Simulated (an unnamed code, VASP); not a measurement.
# NiPt: VASP beside the unnamed code, part 2 of 3

Aim: how closely do two programs agree when they are given the same cell, functional and k mesh? Of the first pair: The cell is taken from a series of runs on this material, whose earlier steps may have relaxed, scaled, displaced or heated it; both programs get it as it stands.

VASP 6.6.1 and the unnamed code.

So far: The starting structure; the unnamed code: relaxation of cell and atoms, BLYP with D3(BJ).

### 3. VASP: relaxation of cell and atoms, BLYP with D3(BJ)

Level of this step: BLYP with D3(BJ), spin-polarised from a ferromagnetic start; plane waves and PAW (Ni, Pt) (VASP).

The same cell, functional (in two slightly different forms), mesh and smearing now go to VASP, with its own data sets.

Lines of VASP's logs that name or quote its potential files are left out.

Input file INCAR:

```
SYSTEM = NiPt
PREC = Accurate
ENCUT = 600
EDIFF = 1E-07
NELM = 200
ISMEAR = 0
SIGMA = 0.1
LREAL = .FALSE.
ALGO = Normal
GGA = B5
ALDAX = 1
AGGAX = 1
AGGAC = 1
ALDAC = 0
IVDW = 12
VDW_S6 = 1
VDW_S8 = 2.6996
VDW_A1 = 0.4298
VDW_A2 = 4.2359
NBANDS = 18
ISPIN = 2
MAGMOM = 0.66 0.32
LASPH = .TRUE.
LMAXMIX = 4
LORBIT = 11
LWAVE = .FALSE.
LCHARG = .FALSE.
ISIF = 3
IBRION = 2
NSW = 80
EDIFFG = -0.005
GGA_COMPAT = .FALSE.
NELMIN = 4
KPAR = 2
```

Input file POSCAR:

```
NiPt
1.0
    2.7099400000      0.0000000000      0.0000000000
    0.0000000000      2.7099400000      0.0000000000
    0.0000000000      0.0000000000      3.5783200000
Ni Pt
1 1
Direct
    0.5000000000      0.5000000000      0.5000000000
    0.0000000000      0.0000000000      0.0000000000
```

Input file KPOINTS:

```
Automatic mesh
0
Gamma
14 14 10
0 0 0
```

The projector-augmented-wave data sets are Ni and Pt (PBE family, release 64).

Run with:

```bash
> mpirun -np 2 vasp_std
```

Numbers of over 12 decimals in the logs are rounded to 6 here.

Log:

```text
[banner, memory and clock lines left out]
running    2 mpi-ranks, on    1 nodes
 distrk:  each k-point on    1 cores,    2 groups
 distr:  one band on    1 cores,    1 groups

 POSCAR found type information on POSCAR NiPt
 POSCAR found :  2 types and       2 ions
|                                                                             |
|               ----> ADVICE to this user running VASP <----                  |
|                                                                             |
|     You enforced a specific xc type in the INCAR file but a different       |
|     [... a line on the potential file left out ...]
|     I HOPE YOU KNOW WHAT YOU ARE DOING!                                     |
|                                                                             |

 LDA part: xc-table for (Slater(with rela. corr.)+VWN5), standard interpolation
 POSCAR, INCAR and KPOINTS ok, starting setup
 FFT: planning ... GRIDC
 FFT: planning ... GRID_SOFT
 FFT: planning ... GRID
 WAVECAR not read
 entering main loop
       N       E                     dE             d eps       ncg     rms          rms(c)
DAV:   1     0.116266589018E+03    0.11627E+03   -0.10278E+04 16072   0.145E+03
DAV:   2    -0.586082070745E+01   -0.12213E+03   -0.11300E+03 15830   0.279E+02
DAV:   3    -0.107609521908E+02   -0.49001E+01   -0.47338E+01 17382   0.620E+01
DAV:   4    -0.108231231264E+02   -0.62171E-01   -0.62115E-01 17562   0.605E+00
DAV:   5    -0.108246315038E+02   -0.15084E-02   -0.15083E-02 17430   0.105E+00    0.149E+01
DAV:   6    -0.111040218858E+02   -0.27939E+00   -0.68693E+00 16714   0.630E+01    0.135E+01
DAV:   7    -0.990695605923E+01    0.11971E+01   -0.44747E+00 19542   0.661E+01    0.797E+00
DAV:   8    -0.970649743542E+01    0.20046E+00   -0.48342E-01 20318   0.129E+01    0.226E+00
DAV:   9    -0.970441218550E+01    0.20852E-02   -0.35247E-02 22142   0.254E+00    0.904E-01
DAV:  10    -0.970371988280E+01    0.69230E-03   -0.14315E-03 20274   0.494E-01    0.317E-01
DAV:  11    -0.970363408744E+01    0.85795E-04   -0.37318E-04 22118   0.344E-01    0.832E-02
DAV:  12    -0.970364557544E+01   -0.11488E-04   -0.38977E-05 18788   0.803E-02    0.519E-02
DAV:  13    -0.970364589745E+01   -0.32201E-06   -0.84094E-06 18238   0.596E-02    0.202E-02
DAV:  14    -0.970364540679E+01    0.49066E-06   -0.16590E-06 22396   0.211E-02    0.573E-03
DAV:  15    -0.970364546193E+01   -0.55148E-07   -0.22683E-07 11948   0.953E-03
   1 F= -.12530599E+02 E0= -.12524214E+02  d E =-.125306E+02  mag=     0.9324
[...]
2 F= -.12530538E+02 E0= -.12524148E+02  d E =0.611348E-04  mag=     0.9410
[...]
3 F= -.12530685E+02 E0= -.12524300E+02  d E =-.860245E-04  mag=     0.9362
[...]
4 F= -.12530685E+02 E0= -.12524299E+02  d E =-.859819E-04  mag=     0.9362
[...]
5 F= -.12530685E+02 E0= -.12524299E+02  d E =-.858424E-04  mag=     0.9360
 curvature:  -0.54 expect dE=-0.238E-05 dE for cont linesearch -0.129E-09
 trial: gam= 0.01069 g(F)=  0.320E-64 g(S)=  0.439E-05 ort = 0.301E-06 (trialstep = 0.883E+00)
 search vector abs. value=  0.444E-05
 bond charge predicted
       N       E                     dE             d eps       ncg     rms          rms(c)
DAV:   1    -0.970966979107E+01    0.91647E-04   -0.41226E-04 16608   0.144E-01    0.196E-02
DAV:   2    -0.970966530113E+01    0.44899E-05   -0.98367E-06 19954   0.685E-02    0.184E-02
DAV:   3    -0.970966430735E+01    0.99378E-06   -0.11075E-05 18464   0.898E-02    0.153E-02
DAV:   4    -0.970966195204E+01    0.23553E-05   -0.40766E-06 19084   0.494E-02    0.256E-03
DAV:   5    -0.970966191343E+01    0.38606E-07   -0.31042E-07 14746   0.668E-03
   6 F= -.12530688E+02 E0= -.12524302E+02  d E =-.319526E-05  mag=     0.9360
 trial-energy change:   -0.000003  1 .order   -0.000003   -0.000004   -0.000003
 step:   2.9386(harm=  2.9386)  dis= 0.00000  next Energy=   -12.530691 (dE=-0.646E-05)
 reached required accuracy - stopping structural energy minimisation
```

Parts of OUTCAR (step 3):

```text
ion  position               nearest neighbor table
   1  0.500  0.500  0.500-   2 2.62   2 2.62   2 2.62   2 2.62   2 2.62   2 2.62   2 2.62   2 2.62

  LATTYP: Found a simple tetragonal cell.
 ALAT       =     2.7099400000
 C/A-ratio  =     1.3204425190

 Subroutine GETGRP returns: Found 16 space group operations
 (whereof 16 operations were pure point group operations)

The static configuration has the point symmetry D_4h.

 Found    216 irreducible k-points:

   k-points           NKPTS =    216   k-points in BZ     NKDIM =    216   number of bands    NBANDS=     18

   dimension x,y,z NGX =    24 NGY =   24 NGZ =   30
   dimension x,y,z NGXF=    48 NGYF=   48 NGZF=   60

   ENCUT  =  600.0 eV  44.10 Ry    6.64 a.u.   5.41  5.41  7.15*2*pi/ulx,y,z

   NELECT =      20.0000    total number of electrons

 k-points in reciprocal lattice and weights: Automatic mesh
   0.00000000  0.00000000  0.00000000       0.001
   0.07142857  0.00000000  0.00000000       0.002
   0.14285714  0.00000000  0.00000000       0.002
   0.21428571  0.00000000  0.00000000       0.002
   0.28571429  0.00000000  0.00000000       0.002
   0.35714286  0.00000000  0.00000000       0.002
   0.42857143  0.00000000  0.00000000       0.002
   0.50000000  0.00000000  0.00000000       0.001
   0.07142857  0.07142857  0.00000000       0.002
[...]
0.50000000  0.42857143  0.50000000       0.002
   0.50000000  0.50000000  0.50000000       0.001

 Edisp (eV)   -2.82092

 average (electrostatic) potential at core
       1 -80.4799       2 -63.7113

 E-fermi :  10.7668

 spin component 1
 k-point     1 :       0.0000    0.0000    0.0000
  band No.  band energies     occupation
    ...
      7       9.1235      1.00000
      8       9.7187      1.00000
      9      10.5636      0.99797
     10      10.7098      0.79001
     11      10.7098      0.79001
     12      14.0143      0.00000
     13      21.7004      0.00000
     14      22.5692      0.00000
     15      22.5692      0.00000
     16      29.1144      0.00000
    ...

 k-point     2 :       0.0714    0.0000    0.0000
  band No.  band energies     occupation
    ...
      7       9.0887      1.00000
      8       9.7104      1.00000
      9      10.3646      1.00000
     10      10.4480      1.00000
     11      10.6742      0.90491
     12      14.5024      0.00000
     13      21.2256      0.00000
     14      22.2837      0.00000
     15      22.8196      0.00000
     16      29.2440      0.00000
    ...

 k-point     3 :       0.1429    0.0000    0.0000
  band No.  band energies     occupation
    ...
      7       8.9870      1.00000
      8       9.6960      1.00000
      9       9.7036      1.00000
     10      10.1479      1.00000
     11      10.5686      0.99747
     12      15.6072      0.00000
     13      19.7373      0.00000
     14      22.0859      0.00000
     15      23.5275      0.00000
     16      29.1634      0.00000
    ...

 k-point     4 :       0.2143    0.0000    0.0000
  band No.  band energies     occupation
    ...
      7       8.8240      1.00000
      8       9.0769      1.00000
      9       9.7623      1.00000
     10       9.7733      1.00000
     11      10.3969      1.00000
     12      16.9677      0.00000
     13      17.9364      0.00000
     14      21.9720      0.00000
     15      24.5943      0.00000
     16      27.9907      0.00000
    ...

 k-point     5 :       0.2857    0.0000    0.0000
  band No.  band energies     occupation
    ...
      7       8.6230      1.00000
      8       8.7385      1.00000
      9       9.4370      1.00000
     10       9.9777      1.00000
     11      10.1661      1.00000
     12      16.2022      0.00000
     13      18.4496      0.00000
     14      21.8910      0.00000
     15      25.9207      0.00000
     16      26.8591      0.00000
    ...

 k-point     6 :       0.3571    0.0000    0.0000
  band No.  band energies     occupation
    ...
      7       8.5661      1.00000
      8       8.5832      1.00000
      9       9.2016      1.00000
     10       9.8866      1.00000
     11      10.3779      1.00000
     12      14.7001      0.00000
     13      19.9845      0.00000
     14      21.8693      0.00000
     15      25.8839      0.00000
     16      27.3134      0.00000
    ...

 Edisp (eV)   -2.82103

  Total       0.00569     0.00569    -0.00611     0.00000    -0.00000    -0.00000
  in kB       0.34637     0.34637    -0.37147     0.00000    -0.00000    -0.00000
  external pressure =        0.11 kB  Pullay stress =        0.00 kB

  energy-cutoff  :      600.00
  volume of cell :       26.33
      direct lattice vectors                 reciprocal lattice vectors
     2.712405354  0.000000000 -0.000000000     0.368676459  0.000000000  0.000000000
     0.000000000  2.712405354 -0.000000000     0.000000000  0.368676459  0.000000000
    -0.000000000  0.000000000  3.579339102     0.000000000  0.000000000  0.279381185

 POSITION                                       TOTAL-FORCE (eV/Angst)
 -----------------------------------------------------------------------------------
      1.35620      1.35620      1.78967         0.000000      0.000000      0.000000
      2.71241      0.00000     -0.00000        -0.000000      0.000000      0.000000
 -----------------------------------------------------------------------------------
    total drift:                                0.000000      0.000000     -0.000000

  FREE ENERGIE OF THE ION-ELECTRON SYSTEM (eV)
  ---------------------------------------------------
  free  energy   TOTEN  =       -12.5306878909 eV

  energy  without entropy=      -12.5179169970  energy(sigma->0) =      -12.52430244

 reached required accuracy - stopping structural energy minimisation

 total charge
# of ion       s       p       d       tot
------------------------------------------
    1        0.437   0.448   8.379   9.264
    2        0.709   0.607   8.106   9.422
--------------------------------------------------
tot          1.147   1.055  16.485  18.687

 magnetization (x)
# of ion       s       p       d       tot
------------------------------------------
    1       -0.004  -0.008   0.642   0.630
    2       -0.005  -0.021   0.337   0.311
--------------------------------------------------
tot         -0.009  -0.028   0.978   0.941

[... 6 further parts left out ...]
```

CONTCAR:

```
NiPt
   1.00000000000000
     2.7124053540836206    0.0000000000000000   -0.0000000000000000
     0.0000000000000000    2.7124053540836206   -0.0000000000000000
    -0.0000000000000000    0.0000000000000000    3.5793391017452731
  Ni              Pt
     1     1
Direct
     0.5000000000000000    0.5000000000000000    0.5000000000000000
     1.0000000000000000    0.0000000000000000    0.0000000000000000
```

The magnetic state follows from one typed start and may not be the lowest. Dispersion corrections of this kind ignore metallic screening and tend to overbind metals.

### 4. Comparison

Known differences besides the potentials themselves: VASP starts from the moments at which the unnamed code ended; the data sets hold 36 valence electrons in the unnamed code (on its default PAW (the set named soft_2) files) and 20 in VASP; the cutoff is 420 eV in the unnamed code and 600 eV in VASP; the unnamed code makes its cores anew for this functional, VASP keeps those of its PBE data sets; VASP's log shows a relativistic correction to its local exchange, the unnamed code's none; the unnamed code adds a Pulay correction to the stress that steers its cell, VASP none; site moments are counted in spheres of each program's own size. Total energies have different zeros and are not compared.

Compared:

| quantity | unnamed code | VASP | difference |
| --- | --- | --- | --- |
| volume (Å³) | 26.24 | 26.33 | -0.36 % |
| edge a after relaxation, in the typed setting (Å) | 2.708 | 2.712 | -0.15 % |
| edge c after relaxation, in the typed setting (Å) | 3.577 | 3.579 | -0.05 % |
| total moment (μB) | 0.96 | 0.94 | +0.02 |
| moment on Ni1 (μB) | 0.66 | 0.63 | +0.03 |
| moment on Pt2 (μB) | 0.32 | 0.31 | +0.01 |

### 5. The unnamed code: relaxation of cell and atoms, PBE with D3(BJ)

The relaxed volume is the usual yardstick between codes: in a stiff, nearly cubic crystal its relative difference is about their pressure difference at one cell divided by the bulk modulus.

The two relaxations start from unlike cells of this crystal, so only their ends are compared.

Input file input.yaml:

```yaml
crystal:
  lattice:
    - [2.7099397941, 0.0, 0.0]
    - [0.0, 2.7099397941, 0.0]
    - [0.0, 0.0, 3.57832]
  atoms:
    - { symbol: Ni, position: [0.5, 0.5, 0.5], spin: 2.0 }
    - { symbol: Pt, position: [0.0, 0.0, 0.0] }
kpoints:
  mp_grid: { grid: [14, 14, 10] }
hamiltonian:
  xc: pbe
  dispersion: d3bj
scf:
  occupations: { method: gaussian, width: 0.1 }
output:
  forces: true
  stress: true
  eigenvalues: true
  populations: true
magnetization:
  spin_polarized: true
relax:
  adjacent_minimum: "off"
  f_tol: 0.005
  max_steps: 60
  cell: { stress_tol: 0.03 }
```

Run with:

```bash
> dft run input.yaml --threads 4 --pin off --max-ram 8192MiB --backend cpu --events-out ev --progress --plain --runs-dir out
```

Log:

```text
[...]
Crystal: 2 atoms, lattice volume = 26.278 Å³
Basis set: ecut = 420 eV, 519 PW (Γ), exchange–correlation on 40×40×48 points (8 copies of the dense FFT grid, shifted against one another)
Bands: 23, of which v1, the nominal top of the filled ones, is band 18 counted from 1 (17 counted from 0)
Symmetry: 16 space group operations
[...]
cell:  # Å, volume = 25.9633 Å³
    - [2.691990, 0, 0.0]
    - [0, 2.691990, 0.0]
    - [0.0, 0.0, 3.582717]
  atoms:
    - { symbol: Ni, position: [0.5, 0.5, 0.5] }
    - { symbol: Pt, position: [0.0, 0, 0.0] }
--- Löwdin populations: 2 sites ---
  site symbol       q [e]    m [muB]
     0     Ni     17.6380     0.6804
     1     Pt     17.9956     0.3623
  spilling = 0.010177 (of n_electrons = 36.000000)
[key lines of the parts left out:]
SCF converged after 10 iterations
Magnetization: 1.0089 μB (18.5044 up, 17.4956 down)
Free energy (F): -18364.152935 eV
Fermi energy:    21.207936 eV
P = ⅓ Tr σ = 0.0094 GPa (0.094 kbar)
```

Run time: 22 s. Hardware: 4 threads of Arm Neoverse V2, shared host; peak memory 0.52 GiB.

### 6. VASP: relaxation of cell and atoms, PBE with D3(BJ)

Its own start cell and the same functional, mesh and smearing now go to VASP, with its own data sets.

Changes to INCAR since step 3:

```diff
@@ -9,15 +9,7 @@
 ALGO = Normal
-GGA = B5
-ALDAX = 1
-AGGAX = 1
-AGGAC = 1
-ALDAC = 0
+GGA = PE
 IVDW = 12
-VDW_S6 = 1
-VDW_S8 = 2.6996
-VDW_A1 = 0.4298
-VDW_A2 = 4.2359
 NBANDS = 18
 ISPIN = 2
-MAGMOM = 0.66 0.32
+MAGMOM = 0.71 0.34
 LASPH = .TRUE.
```

Input file POSCAR:

```
NiPt
1.0
    2.6906709239      0.0000000000      0.0000000000
    0.0000000000      2.6906709239      0.0000000000
    0.0000000000      0.0000000000      3.5813426198
Ni Pt
1 1
Direct
    0.5000000000      0.5000000000      0.5000000000
    0.0000000000      0.0000000000      0.0000000000
```

KPOINTS is that of step 3.

Run with:

```bash
> mpirun -np 2 vasp_std
```

Log:

```text
[banner, memory and clock lines left out]
running    2 mpi-ranks, on    1 nodes
[...]
LDA part: xc-table for (Slater+PW92), standard interpolation
 POSCAR, INCAR and KPOINTS ok, starting setup
[...]
entering main loop
       N       E                     dE             d eps       ncg     rms          rms(c)
DAV:   1     0.114156558319E+03    0.11416E+03   -0.10285E+04 16008   0.146E+03
DAV:   2    -0.829088320346E+01   -0.12245E+03   -0.11304E+03 15730   0.279E+02
DAV:   3    -0.130081429298E+02   -0.47173E+01   -0.45690E+01 17632   0.612E+01
DAV:   4    -0.130659814295E+02   -0.57838E-01   -0.57786E-01 17550   0.585E+00
[...]
DAV:  13    -0.117533939506E+02   -0.58451E-06   -0.75051E-06 18574   0.466E-02    0.213E-02
DAV:  14    -0.117533931195E+02    0.83105E-06   -0.80809E-07 19346   0.116E-02    0.640E-03
DAV:  15    -0.117533931425E+02   -0.23002E-07   -0.37854E-07 14414   0.134E-02
   1 F= -.12995390E+02 E0= -.12988682E+02  d E =-.129954E+02  mag=     0.9852
[...]
DAV:   6    -0.117523761941E+02    0.24919E-06   -0.76346E-07 21572   0.141E-02    0.257E-03
DAV:   7    -0.117523761268E+02    0.67323E-07   -0.10303E-07  8690   0.496E-03
   2 F= -.12995388E+02 E0= -.12988685E+02  d E =0.273783E-05  mag=     0.9839
 trial-energy change:    0.000003  1 .order    0.000003   -0.000009    0.000014
 step:   0.3897(harm=  0.3897)  dis= 0.00000  next Energy=   -12.995392 (dE=-0.180E-05)
[...]
N       E                     dE             d eps       ncg     rms          rms(c)
DAV:   1    -0.117530676743E+02   -0.69148E-03   -0.70494E-04 16580   0.390E-01    0.724E-02
DAV:   2    -0.117531193121E+02   -0.51638E-04   -0.51036E-04 16744   0.579E-01    0.128E-01
DAV:   3    -0.117530041610E+02    0.11515E-03   -0.29287E-04 17946   0.462E-01    0.281E-02
DAV:   4    -0.117530010770E+02    0.30841E-05   -0.94734E-06 21160   0.459E-02    0.133E-02
DAV:   5    -0.117530002583E+02    0.81862E-06   -0.50079E-07 20084   0.116E-02    0.738E-03
DAV:   6    -0.117529999136E+02    0.34477E-06   -0.33250E-07 16144   0.838E-03    0.154E-03
DAV:   7    -0.117529999449E+02   -0.31381E-07   -0.51973E-08  7986   0.350E-03
   3 F= -.12995392E+02 E0= -.12988687E+02  d E =-.174764E-05  mag=     0.9847
[...]
reached required accuracy - stopping structural energy minimisation
```

OUTCAR, selected parts (step 6):

```text
 Edisp (eV)   -1.24301

 Edisp (eV)   -1.24239

  Total       0.00511     0.00511     0.00603     0.00000     0.00000     0.00000
  in kB       0.31597     0.31597     0.37255     0.00000     0.00000     0.00000
  external pressure =        0.33 kB  Pullay stress =        0.00 kB

 POSITION                                       TOTAL-FORCE (eV/Angst)
 -----------------------------------------------------------------------------------
      1.34518      1.34518      1.79051         0.000000      0.000000      0.000000
      0.00000      0.00000      0.00000        -0.000000      0.000000      0.000000
 -----------------------------------------------------------------------------------
    total drift:                                0.000000      0.000000     -0.000000

  FREE ENERGIE OF THE ION-ELECTRON SYSTEM (eV)
  ---------------------------------------------------
  free  energy   TOTEN  =       -12.9953920983 eV

  energy  without entropy=      -12.9819818693  energy(sigma->0) =      -12.98868698

 magnetization (x)
# of ion       s       p       d       tot
------------------------------------------
    1       -0.003  -0.009   0.681   0.669
    2       -0.005  -0.023   0.350   0.323
--------------------------------------------------
tot         -0.009  -0.031   1.032   0.992

[... 2 parts as in an earlier step ...]

[... 2 further parts left out ...]
[key lines of the parts left out:]
E-fermi :  10.5006
```

### 7. Comparison

What differs besides the data sets and the points named for the pairs above, as far as they apply: the data sets hold 36 valence electrons in the unnamed code (on its default PAW (the set named soft_2) files) and 20 in VASP. Total energies have different zeros and are not compared.

The two programs side by side:

| quantity | unnamed code | VASP | difference |
| --- | --- | --- | --- |
| volume (Å³) | 25.96 | 25.92 | +0.17 % |
| edge a after relaxation, in the typed setting (Å) | 2.692 | 2.690 | +0.06 % |
| edge c after relaxation, in the typed setting (Å) | 3.583 | 3.581 | +0.05 % |
| total moment (μB) | 1.01 | 0.98 | +0.02 |
| moment on Ni1 (μB) | 0.71 | 0.67 | +0.04 |
| moment on Pt2 (μB) | 0.34 | 0.32 | +0.02 |

[end of part 2 of 3]

[Lines on the potential files, build, host, timing and source positions are cut from VASP's logs without a mark.]

[Logs are printed without paths, hosts, clocks, repeated set-up lines and the standing remarks that a program may print on its own settings, such as how far it seeks lower states.]

[Hosts, paths, dates, database ids (printed as entryN), source tags and the programs' standing remarks are cut or masked in the printed files.]

[VASP runs that did not converge can be left out without a line of their own.]
